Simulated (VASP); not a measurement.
# SrHfN2 (R-3m) in VASP: further runs

The runs below take SrHfN2 through single point, with r2SCAN.

All numbers are computed with VASP 6.6.1; they aren't measurements. Logs are shortened: lines on timing, memory, paths and dates and some standing lists are left out, and cuts for length are marked.

### 1 The cell of the first run

The structure is trigonal, space group R-3m (No. 166). Conventional cell: a = 3.255 Å, b = 3.255 Å, c = 17.297 Å, α = 90.00°, β = 90.00°, γ = 120.00°. Sr (site symmetry -3m) has 6 N at 2.55 Å and 6 Sr at 3.25 Å and 6 Hf at 3.44 Å within 3.5 Å. Within 2.9 Å of Hf (site symmetry -3m) lie 6 N at 2.21 Å. N (site symmetry 3m) has 3 Hf at 2.21 Å and 3 Sr at 2.55 Å and 3 N at 2.99 Å within 3.0 Å.

### 2 Single point, r2SCAN

POSCAR reads:

```
SrHfN2
1.0
    1.6272583794      0.9394980634      5.7655371416
   -1.6272583794      0.9394980634      5.7655371416
    0.0000000000     -1.8789961268      5.7655371416
Sr Hf N
1 1 2
Direct
    0.0000000000      0.0000000000      0.0000000000
    0.5000000000      0.5000000000      0.5000000000
    0.2338398749      0.2338398749      0.2338398749
    0.7661601251      0.7661601251      0.7661601251
```

INCAR.step1 reads:

```
ALGO = Normal
EDIFF = 1E-4
ENCUT = 520
GGA = PE
ISMEAR = 0
LASPH = True
LCHARG = False
LREAL = False
LWAVE = True
NBANDS = 23
NELM = 60
PREC = Accurate
SIGMA = 0.01
```

INCAR.step2 reads:

```
ALGO = Normal
EDIFF = 1E-7
ENCUT = 520
ISIF = 2
ISMEAR = 0
ISTART = 1
LASPH = True
LCHARG = False
LMIXTAU = True
LREAL = False
LWAVE = False
METAGGA = R2SCAN
NBANDS = 23
NELM = 60
PREC = Accurate
SIGMA = 0.01
```

KPOINTS reads:

```
k-points
0
Gamma
  8 8 8
```

Potentials or basis: VASP PAW PBE potentials, release 64 (Sr_sv, Hf_pv, N).

On the command line:

```
cat potpaw_PBE.64/Sr_sv/POTCAR potpaw_PBE.64/Hf_pv/POTCAR potpaw_PBE.64/N/POTCAR > POTCAR
cp INCAR.step1 INCAR
mpirun -np 1 vasp_std > vasp.out
cp INCAR.step2 INCAR
mpirun -np 1 vasp_std > vasp.out
```

OUTCAR:

```text
EDIFF = 1E-7
   ENCUT = 520
   ISIF = 2
   ISMEAR = 0
   ISTART = 1
   LASPH = True
   LREAL = False
   METAGGA = R2SCAN
   NELM = 60
   PREC = Accurate

 ion  position               nearest neighbor table
   1  0.000  0.000  0.000-   4 2.55   4 2.55   3 2.55   3 2.55   4 2.55   3 2.55   2 3.44   2 3.44
                             2 3.44   2 3.44   2 3.44   2 3.44
   2  0.500  0.500  0.500-   3 2.21   3 2.21   4 2.21   4 2.21   3 2.21   4 2.21   1 3.44   1 3.44
                             1 3.44   1 3.44   1 3.44   1 3.44
   3  0.234  0.234  0.234-   2 2.21   2 2.21   2 2.21   1 2.55   1 2.55   1 2.55
   4  0.766  0.766  0.766-   2 2.21   2 2.21   2 2.21   1 2.55   1 2.55   1 2.55

  LATTYP: Found a trigonal (rhomboedric) cell.
 ALAT       =     6.0639957928
 COS(alpha) =     0.8559791910

  Lattice vectors:

 A1 = (   1.6272583794,   0.9394980634,   5.7655371416)
 A2 = (  -1.6272583794,   0.9394980634,   5.7655371416)
 A3 = (   0.0000000000,  -1.8789961268,   5.7655371416)

Analysis of symmetry for initial positions (statically):
=====================================================================
 Subroutine PRICEL returns:
 Original cell was already a primitive cell.

 Routine SETGRP: Setting up the symmetry group for a
 trigonal (rhombohedral) supercell.

 Subroutine GETGRP returns: Found 12 space group operations
 (whereof 12 operations were pure point group operations)
 out of a pool of 12 trial point group operations.

The static configuration has the point symmetry D_3d.

Analysis of symmetry for dynamics (positions and initial velocities):
=====================================================================
 Subroutine PRICEL returns:
 Original cell was already a primitive cell.

 Routine SETGRP: Setting up the symmetry group for a
 trigonal (rhombohedral) supercell.

 Subroutine GETGRP returns: Found 12 space group operations
 (whereof 12 operations were pure point group operations)
 out of a pool of 12 trial point group operations.

The dynamic configuration has the point symmetry D_3d.

 Subroutine INISYM returns: Found 12 space group operations
 (whereof 12 operations are pure point group operations),
 and found     1 'primitive' translations

----------------------------------------------------------------------------------------

                                     Primitive cell

  volume of cell :      52.8863

[... 86 lines left out ...]
   ISPIN  =      1    spin polarized calculation?
   LNONCOLLINEAR =      F non collinear calculations
   LSORBIT =      F    spin-orbit coupling
   LASPH  =      T    aspherical Exc in radial PAW
   ENCUT  =  520.0 eV  38.22 Ry    6.18 a.u.  11.28 11.28 11.28*2*pi/ulx,y,z
   NELM   =     60;   NELMIN=  2; NELMDL=  0     # of ELM steps
   EDIFF  = 0.1E-06   stopping-criterion for ELM
   LREAL  =      F    real-space projection
   EDIFFG = 0.1E-05   stopping-criterion for IOM
   NSW    =      0    number of steps for IOM
   IBRION =     -1    ionic relax: 0-MD 1-quasi-New 2-CG
   NFREE  =      0    steps in history (QN), initial steepest desc. (CG)
   ISIF   =      2    stress and relaxation
   ISYM   =      2    0-nonsym 1-usesym 2-fastsym
   POTIM  = 0.5000    time-step for ionic-motion
   TEBEG  =    0.0;   TEEND  =   0.0 temperature during run
   PSTRESS=    0.0 pullay stress
   NELECT =      30.0000    total number of electrons
   NUPDOWN=      -1.0000    fix difference up-down
   EMIN   =  10.00;   EMAX   =-10.00  energy-range for DOS
   EFERMI =   0.00;   METHOD = LEGACY
   ISMEAR =     0;   SIGMA  =   0.01  broadening in eV -4-tet -1-fermi 0-gaus
   EFERMI_NEDOS =   21; number of points for ismear=-14 and -15
   IALGO  =     38    algorithm
   IMIX   =      4    mixing-type and parameters
     AMIX     =   0.40;   BMIX     =  1.00
     AMIX_MAG =   1.60;   BMIX_MAG =  1.00
  volume/ion in A,a.u.               =      13.22        89.22
  Fermi-wavevector in a.u.,A,eV,Ry     =   1.355192  2.560941 24.987710  1.836545
  Thomas-Fermi vector in A             =   2.482300
   LORBIT       =      0    0 simple, 1 ext, 2 COOP (PROOUT), +10 PAW based schemes
   METAGGA = R2SCAN    functional components
   LHFCALC =     F    Hartree Fock is set to
   AEXX    =    0.0000 exact exchange contribution
   IVDW    =     0    specifies the selected vdW correction
   LEPSILON=     F    determine dielectric tensor
   LRPA    =     F    only Hartree local field effects (RPA)
 non-spin polarized calculation
 Gauss-broadening in eV      SIGMA  =   0.01
  energy-cutoff  :      520.00
  volume of cell :       52.89
 maximum number of plane-waves:      1448
 NGX is ok and might be reduce to    48
   NGX = 23   NGY = 23   NGZ = 23

 number of electron      30.0000001 magnetization

 Free energy of the ion-electron system (eV)
  ---------------------------------------------------
  ext. energy  EPLUGINS =         0.00000000
  ---------------------------------------------------
  free energy    TOTEN  =       -84.96511027 eV

  energy without entropy =      -84.96511027  energy(sigma->0) =      -84.96511027

 E-fermi :   5.0685     XC(G=0): -12.3477

 val. band max:        4.9128177149   @ k =   0.0000   0.0000   0.0000
 cond. band min:       5.4130306114   @ k =   0.5000   0.5000   0.0000
 fundamental gap:      0.5002128965
 Fermi energy:         5.0684834950

 k-point     1 :       0.0000    0.0000    0.0000
  band No.  band energies     occupation
      1     -30.1021      2.00000
      2     -25.8968      2.00000
      3     -25.4420      2.00000
      4     -25.4420      2.00000
      5     -12.2542      2.00000
      6     -10.8307      2.00000
[... 613 lines left out ...]
     22      12.4387      0.00000
     23      12.9819      0.00000

 [... further k-points ...]
[... 5 lines left out ...]
  --------------------------------------------------------------------------------------
  -------------------------------------------------------------------------------------
  Total        4.7050865      4.7050865      4.8087982      0.0000000      0.0000000      0.0000000
  in kB      142.5393463    142.5393463    145.6812648      0.0000000      0.0000000      0.0000000
  external PRESSURE =     143.5866525 kB  Pullay stress =       0.0000000 kB

 VOLUME and BASIS-vectors are now :
 -----------------------------------------------------------------------------
  energy-cutoff  :      520.00
  volume of cell :       52.89
      direct lattice vectors                 reciprocal lattice vectors
     1.627258379  0.939498063  5.765537142     0.307265279  0.177399692  0.057814792
    -1.627258379  0.939498063  5.765537142    -0.307265279  0.177399692  0.057814792
     0.000000000 -1.878996127  5.765537142     0.000000000 -0.354799383  0.057814792

 POSITION                                       TOTAL-FORCE (eV/Angst)
 -----------------------------------------------------------------------------------
      0.00000      0.00000      0.00000         0.000000     -0.000000     -0.000000
      0.00000      0.00000      8.64831        -0.000000     -0.000000     -0.000000
      0.00000      0.00000      4.04464         0.000000     -0.000000     -0.163750
      0.00000      0.00000     13.25197         0.000000      0.000000      0.163750
 -----------------------------------------------------------------------------------
    total drift:                                0.000000      0.000000     -0.000000

  FREE ENERGIE OF THE ION-ELECTRON SYSTEM (eV)
  ---------------------------------------------------
  free  energy   TOTEN  =       -84.9651102694 eV

  energy  without entropy=      -84.9651102694  energy(sigma->0) =      -84.96511027
```

OUTCAR.step1:

```text
EDIFF = 1E-4
   ENCUT = 520
   GGA = PE
   ISMEAR = 0
[... 856 lines left out ...]
      0.00000      0.00000      0.00000         0.000000      0.000000      0.000000
      0.00000      0.00000      8.64831         0.000000      0.000000      0.000000
      0.00000      0.00000      4.04464         0.000000     -0.000000     -0.005897
      0.00000      0.00000     13.25197         0.000000      0.000000      0.005897
 -----------------------------------------------------------------------------------
    total drift:                                0.000000      0.000000     -0.000000

  FREE ENERGIE OF THE ION-ELECTRON SYSTEM (eV)
  ---------------------------------------------------
  free  energy   TOTEN  =       -33.5276024108 eV

  energy  without entropy=      -33.5276024108  energy(sigma->0) =      -33.52760241
```

Wall time 13 min (1 thread of Intel Xeon Platinum 8259CL at 2.50GHz (Skylake/Cascade Lake), shared host); peak memory 0.41 GiB.

What came out:

* Free energy: -84.9651 eV
* Pressure: 14.4 GPa
* Largest force: 0.164 eV/Å
* Band gap on the k mesh: 0.50 eV (least direct gap 1.06 eV)

Forces on the atoms (eV/Å):
```
Sr   0.000  0.000  0.000
Hf   0.000  0.000  0.000
N    0.000  0.000 -0.164
N    0.000  0.000  0.164
```

Levels at points of the mesh, in eV from the valence-band top:
```
           k point  band 11  band 12  band 13  band 14  band 15  band 16  band 17  band 18  band 19  band 20
(0.00, 0.00, 0.00)    -3.16    -3.16    -0.18     0.00     0.00     2.94     3.60     3.60     4.81     6.11
(0.50, 0.00, 0.00)    -3.19    -2.45    -2.00    -1.93    -1.29     2.72     2.80     6.30     6.74     8.34
(0.50, 0.50, 0.00)    -3.12    -2.90    -2.01    -0.67    -0.56     0.50     5.81     6.37     6.60     8.33
(0.50, 0.50, 0.50)    -2.95    -2.95    -1.93    -0.56    -0.56     3.64     4.06     4.06     4.35     6.30
```

Caveat: the cell stands under pressure; semilocal functionals underestimate gaps, and a narrow one can read as zero; the PAW data sets were made with another functional, which shifts forces and pressure a little; spin-orbit coupling is left out, which moves the levels of the heavy elements. A k mesh can miss the band edges.

### 3 Single point, r2SCAN

This run uses another cell than the first one, of 13.53 Å³/atom.

POSCAR reads:

```
SrHfN2
1.0
    1.6402825963      0.9470175985      5.8059122883
   -1.6402825963      0.9470175985      5.8059122883
    0.0000000000     -1.8940351970      5.8059122883
Sr Hf N
1 1 2
Direct
    0.0000000000      0.0000000000      0.0000000000
    0.5000000000      0.5000000000      0.5000000000
    0.2335405136      0.2335405136      0.2335405136
    0.7664594864      0.7664594864      0.7664594864
```

INCAR.step1 reads:

```
  PREC = Accurate
  ENCUT = 520
  ISMEAR = 0
  SIGMA = 0.01
  LREAL = False
  LASPH = True
  NELM = 60
  NBANDS = 23
  GGA = PE
  ALGO = Normal
  EDIFF = 1E-4
  LWAVE = True
  LCHARG = False
```

INCAR.step2 reads:

```
  PREC = Accurate
  ENCUT = 520
  EDIFF = 1E-6
  ISMEAR = 0
  SIGMA = 0.01
  LREAL = False
  LASPH = True
  NELM = 60
  ALGO = Normal
  ISIF = 2
  LWAVE = False
  LCHARG = False
  METAGGA = R2SCAN
  LMIXTAU = True
  NBANDS = 23
  ISTART = 1
```

KPOINTS reads:

```
Automatic mesh
0
Gamma
  8 8 8
```

Potentials or basis: VASP PAW PBE potentials, release 64 (Sr_sv, Hf_pv, N).

On the command line:

```
cat potpaw_PBE.64/Sr_sv/POTCAR potpaw_PBE.64/Hf_pv/POTCAR potpaw_PBE.64/N/POTCAR > POTCAR
cp INCAR.step1 INCAR
mpirun -np 1 vasp_std > vasp.out
cp INCAR.step2 INCAR
mpirun -np 1 vasp_std > vasp.out
```

Wall time 12 min (1 thread of Intel Xeon Platinum 8259CL at 2.50GHz (Skylake/Cascade Lake), shared host); peak memory 0.42 GiB.

It converged, with:

| Property | Result |
| --- | --- |
| Free energy | -85.0581 eV |
| Pressure | 9.3 GPa |
| Largest force | 0.158 eV/Å |
| Band gap on the k mesh | 0.55 eV (least direct gap 1.12 eV) |

Forces in eV/Å, atoms in the order of the input:
```
Sr   0.000  0.000  0.000
Hf   0.000  0.000  0.000
N    0.000  0.000 -0.158
N    0.000  0.000  0.158
```

Stress tensor (GPa, compression positive):
```
9.20 0.00 0.00
0.00 9.20 0.00
0.00 0.00 9.53
```

Levels at points of the mesh, in eV from the valence-band top:
```
           k point  band 13  band 14  band 15  band 16  band 17  band 18
(0.00, 0.00, 0.00)    -0.18     0.00     0.00     2.92     3.56     3.56
(0.50, 0.00, 0.00)    -1.96    -1.91    -1.28     2.72     2.80     6.14
(0.50, 0.50, 0.00)    -2.05    -0.69    -0.57     0.55     5.71     6.21
(0.50, 0.50, 0.50)    -1.92    -0.53    -0.53     3.60     4.00     4.00
```

Caveat: the cell stands under pressure; semilocal functionals underestimate gaps, and a narrow one can read as zero; the PAW data sets were made with another functional, which shifts forces and pressure a little; spin-orbit coupling is left out, which moves the levels of the heavy elements. A k mesh can miss the band edges.

### 4 Single point, r2SCAN

This run uses another cell than the first one, of 13.53 Å³/atom.

POSCAR reads:

```
SrHfN2
1.0
    1.6402825962      0.9470175985      5.8059122884
   -1.6402825962      0.9470175985      5.8059122884
    0.0000000000     -1.8940351970      5.8059122884
Sr Hf N
1 1 2
Direct
    0.0000000000      0.0000000000      0.0000000000
    0.5000000000      0.5000000000      0.5000000000
    0.2335405136      0.2335405136      0.2335405136
    0.7664594864      0.7664594864      0.7664594864
```

INCAR.step1 reads:

```
SYSTEM = SrHfN2
PREC = Accurate
ENCUT = 520
ISMEAR = 0
SIGMA = 0.01
LREAL = .False.
LASPH = .True.
NELM = 100
NBANDS = 23
GGA = PE
ALGO = Normal
EDIFF = 1E-4
LWAVE = .True.
LCHARG = .False.
```

INCAR.step2 reads:

```
SYSTEM = SrHfN2
PREC = Accurate
ENCUT = 520
EDIFF = 1E-7
ISMEAR = 0
SIGMA = 0.01
LREAL = .False.
LASPH = .True.
NELM = 100
ALGO = Normal
ISIF = 2
LWAVE = .False.
LCHARG = .True.
METAGGA = R2SCAN
LMIXTAU = .True.
LELF = .True.
LVHAR = .True.
NBANDS = 23
ISTART = 1
```

KPOINTS reads:

```
regular mesh
0
Gamma
  8 8 8
  0 0 0
```

On the command line:

```
cat potpaw_PBE.64/Sr_sv/POTCAR potpaw_PBE.64/Hf_pv/POTCAR potpaw_PBE.64/N/POTCAR > POTCAR
cp INCAR.step1 INCAR
mpirun -np 1 vasp_std > vasp.out
cp INCAR.step2 INCAR
mpirun -np 1 vasp_std > vasp.out
```

Run time: 13 min. Hardware: 1 thread of Intel Xeon Platinum 8259CL at 2.50GHz (Skylake/Cascade Lake), shared host; peak memory 0.42 GiB.

It converged, with:

| Property | Result |
| --- | --- |
| Free energy | -85.0581 eV |
| Pressure | 9.3 GPa |
| Largest force | 0.158 eV/Å |
| Band gap on the k mesh | 0.55 eV (least direct gap 1.12 eV) |

Forces in eV/Å, atoms in the order of the input:
```
Sr   0.000  0.000  0.000
Hf   0.000  0.000  0.000
N    0.000  0.000 -0.158
N    0.000  0.000  0.158
```

Stress tensor (GPa, compression positive):
```
9.19 0.00 0.00
0.00 9.19 0.00
0.00 0.00 9.52
```

Levels at points of the mesh, in eV from the valence-band top:
```tsv
k point	band 13	band 14	band 15	band 16	band 17	band 18
(0.00, 0.00, 0.00)	-0.18	0.00	0.00	2.92	3.56	3.56
(0.50, 0.00, 0.00)	-1.96	-1.91	-1.28	2.72	2.80	6.14
(0.50, 0.50, 0.00)	-2.05	-0.69	-0.57	0.55	5.71	6.21
(0.50, 0.50, 0.50)	-1.92	-0.53	-0.53	3.60	4.00	4.00
```

Caveat: the cell stands under pressure; semilocal functionals underestimate gaps, and a narrow one can read as zero; the PAW data sets were made with another functional, which shifts forces and pressure a little; spin-orbit coupling is left out, which moves the levels of the heavy elements. A k mesh can miss the band edges.
